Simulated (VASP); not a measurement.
# ZrPbO3 (P4/mmm) in VASP: a series of runs, part 2 of 2

VASP 6.6.1.

## (3) Single point, r2SCAN

POSCAR

```
ZrPbO3
1.0
    4.1410351107      0.0000000000      0.0000000000
    0.0000000000      4.1410351107      0.0000000000
    0.0000000000      0.0000000000      4.3480868663
Zr Pb O
1 1 3
Direct
    0.0000000000      0.0000000000      0.0000000000
    0.5000000000      0.5000000000      0.5000000000
    0.5000000000      0.0000000000      0.0000000000
    0.0000000000      0.0000000000      0.5000000000
    0.0000000000      0.5000000000      0.0000000000
```

INCAR.step1

```
SYSTEM = ZrPbO3
PREC = Accurate ; ENCUT = 520
ISMEAR = 0 ; SIGMA = 0.05
LREAL = .False. ; LASPH = .True.
NELM = 80 ; NBANDS = 30
GGA = PE ; ALGO = Normal
EDIFF = 1E-4 ; LWAVE = .True.
LCHARG = .False.
```

INCAR.step2

```
SYSTEM = ZrPbO3
PREC = Accurate ; ENCUT = 520
EDIFF = 1E-6 ; ISMEAR = 0
SIGMA = 0.05 ; LREAL = .False.
LASPH = .True. ; NELM = 80
ALGO = Normal ; ISIF = 2
LWAVE = .False. ; LCHARG = .False.
METAGGA = R2SCAN ; LMIXTAU = .True.
NBANDS = 30 ; ISTART = 1
```

KPOINTS

```
Automatic mesh
0
Gamma
  6 6 6
  0 0 0
```

Potentials or basis: VASP PAW PBE potentials, release 64 (Zr_sv, Pb_d, O).

Command:

```sh
$ cat potpaw_PBE.64/Zr_sv/POTCAR potpaw_PBE.64/Pb_d/POTCAR potpaw_PBE.64/O/POTCAR > POTCAR
$ cp INCAR.step1 INCAR
$ mpirun -np 1 vasp_std > vasp.out
$ cp INCAR.step2 INCAR
$ mpirun -np 1 vasp_std > vasp.out
```

OUTCAR:

```text
SYSTEM = ZrPbO3
   PREC = Accurate
   ENCUT = 520
   EDIFF = 1E-6
   ISMEAR = 0
   LREAL = .False.
   LASPH = .True.
   NELM = 80
   ISIF = 2
   METAGGA = R2SCAN
   ISTART = 1

 ion  position               nearest neighbor table
   1  0.000  0.000  0.000-   3 2.07   5 2.07   5 2.07   3 2.07   4 2.17   4 2.17   2 3.65   2 3.65
                             2 3.65   2 3.65   2 3.65   2 3.65   2 3.65   2 3.65
   2  0.500  0.500  0.500-   4 2.93   4 2.93   4 2.93   4 2.93   5 3.00   3 3.00   3 3.00   3 3.00
                             5 3.00   5 3.00   5 3.00   3 3.00   1 3.65   1 3.65   1 3.65   1 3.65
   3  0.500  0.000  0.000-   1 2.07   1 2.07   2 3.00   2 3.00   2 3.00   2 3.00
   4  0.000  0.000  0.500-   1 2.17   1 2.17   2 2.93   2 2.93   2 2.93   2 2.93
   5  0.000  0.500  0.000-   1 2.07   1 2.07   2 3.00   2 3.00   2 3.00   2 3.00

  LATTYP: Found a simple tetragonal cell.
 ALAT       =     4.1410351107
 C/A-ratio  =     1.0500000000

  Lattice vectors:

 A1 = (   4.1410351107,   0.0000000000,   0.0000000000)
 A2 = (   0.0000000000,   4.1410351107,   0.0000000000)
 A3 = (   0.0000000000,   0.0000000000,   4.3480868663)

[... 182 lines left out ...]

 val. band max:        4.8773843573   @ k =   0.5000   0.5000   0.0000
 cond. band min:       7.4332307816   @ k =   0.5000   0.0000   0.0000
 fundamental gap:      2.5558464243
 Fermi energy:         5.1595461780

 k-point     1 :       0.0000    0.0000    0.0000
  band No.  band energies     occupation
      1     -43.8568      2.00000
      2     -21.2872      2.00000
      3     -21.2872      2.00000
      4     -21.2393      2.00000
      5     -12.8533      2.00000
      6     -12.5016      2.00000
[... 781 lines left out ...]
     29      13.6842      0.00000
     30      16.1670      0.00000

 [... further k-points ...]

------------------------ aborting loop because EDIFF is reached ----------------------------------------

  FORCE on cell =-STRESS in cart. coord.  units (eV):
  Direction    XX          YY          ZZ          XY          YZ          ZX
  --------------------------------------------------------------------------------------
  -------------------------------------------------------------------------------------
  Total       -0.8498488     -0.8498488     -5.0142873      0.0000000      0.0000000      0.0000000
  in kB      -18.2614896    -18.2614896   -107.7466459      0.0000000      0.0000000      0.0000000
  external PRESSURE =     -48.0898750 kB  Pullay stress =       0.0000000 kB

 VOLUME and BASIS-vectors are now :
 -----------------------------------------------------------------------------
  energy-cutoff  :      520.00
  volume of cell :       74.56
      direct lattice vectors                 reciprocal lattice vectors
     4.141035111  0.000000000  0.000000000     0.241485516  0.000000000  0.000000000
     0.000000000  4.141035111  0.000000000     0.000000000  0.241485516  0.000000000
     0.000000000  0.000000000  4.348086866     0.000000000  0.000000000  0.229986206

 POSITION                                       TOTAL-FORCE (eV/Angst)
 -----------------------------------------------------------------------------------
      0.00000      0.00000      0.00000         0.000000      0.000000      0.000000
      2.07052      2.07052      2.17404         0.000000      0.000000      0.000000
      2.07052      0.00000      0.00000         0.000000      0.000000      0.000000
      0.00000      0.00000      2.17404         0.000000      0.000000      0.000000
      0.00000      2.07052      0.00000         0.000000      0.000000      0.000000
 -----------------------------------------------------------------------------------
    total drift:                                0.000000      0.000000     -0.000000

  FREE ENERGIE OF THE ION-ELECTRON SYSTEM (eV)
  ---------------------------------------------------
  free  energy   TOTEN  =      -110.2519140625 eV

  energy  without entropy=     -110.2519140625  energy(sigma->0) =     -110.25191406
```

OSZICAR.step1:

```text
N       E                     dE             d eps       ncg     rms          rms(c)
DAV:   1     0.529006024095E+03    0.52901E+03   -0.22819E+04  2400   0.167E+03
DAV:   2     0.122872489514E+02   -0.51672E+03   -0.48540E+03  2670   0.471E+02
DAV:   3    -0.445615906879E+02   -0.56849E+02   -0.55200E+02  2982   0.162E+02
DAV:   4    -0.477372343105E+02   -0.31756E+01   -0.31675E+01  3980   0.350E+01
DAV:   5    -0.478264677884E+02   -0.89233E-01   -0.89196E-01  3236   0.460E+00    0.282E+01
DAV:   6    -0.394128625086E+02    0.84136E+01   -0.41517E+01  3156   0.406E+01    0.105E+01
DAV:   7    -0.391968967746E+02    0.21597E+00   -0.33969E+00  3162   0.111E+01    0.873E+00
DAV:   8    -0.391433426548E+02    0.53554E-01   -0.65611E-01  3358   0.787E+00    0.334E+00
DAV:   9    -0.391216880535E+02    0.21655E-01   -0.10106E-01  3152   0.229E+00    0.677E-01
DAV:  10    -0.391218836950E+02   -0.19564E-03   -0.10250E-02  3322   0.923E-01    0.455E-01
DAV:  11    -0.391223736076E+02   -0.48991E-03   -0.19651E-03  3326   0.396E-01    0.142E-01
DAV:  12    -0.391223281122E+02    0.45495E-04   -0.29634E-04  2784   0.190E-01
   1 F= -.39122328E+02 E0= -.39122328E+02  d E =-.142487E-20
```

Run time: 3.4 min. Hardware: 1 thread of Intel Xeon 6975P-C, shared host; peak memory 0.25 GiB.

What came out:

- Free energy: -110.2519 eV
- Pressure: -4.8 GPa
- Band gap on the k mesh: 2.56 eV, indirect (least direct gap 2.68 eV)

Caveat: the PAW data sets were made with another functional, which shifts forces and pressure a little; spin-orbit coupling is left out, which moves the levels of the heavy elements.
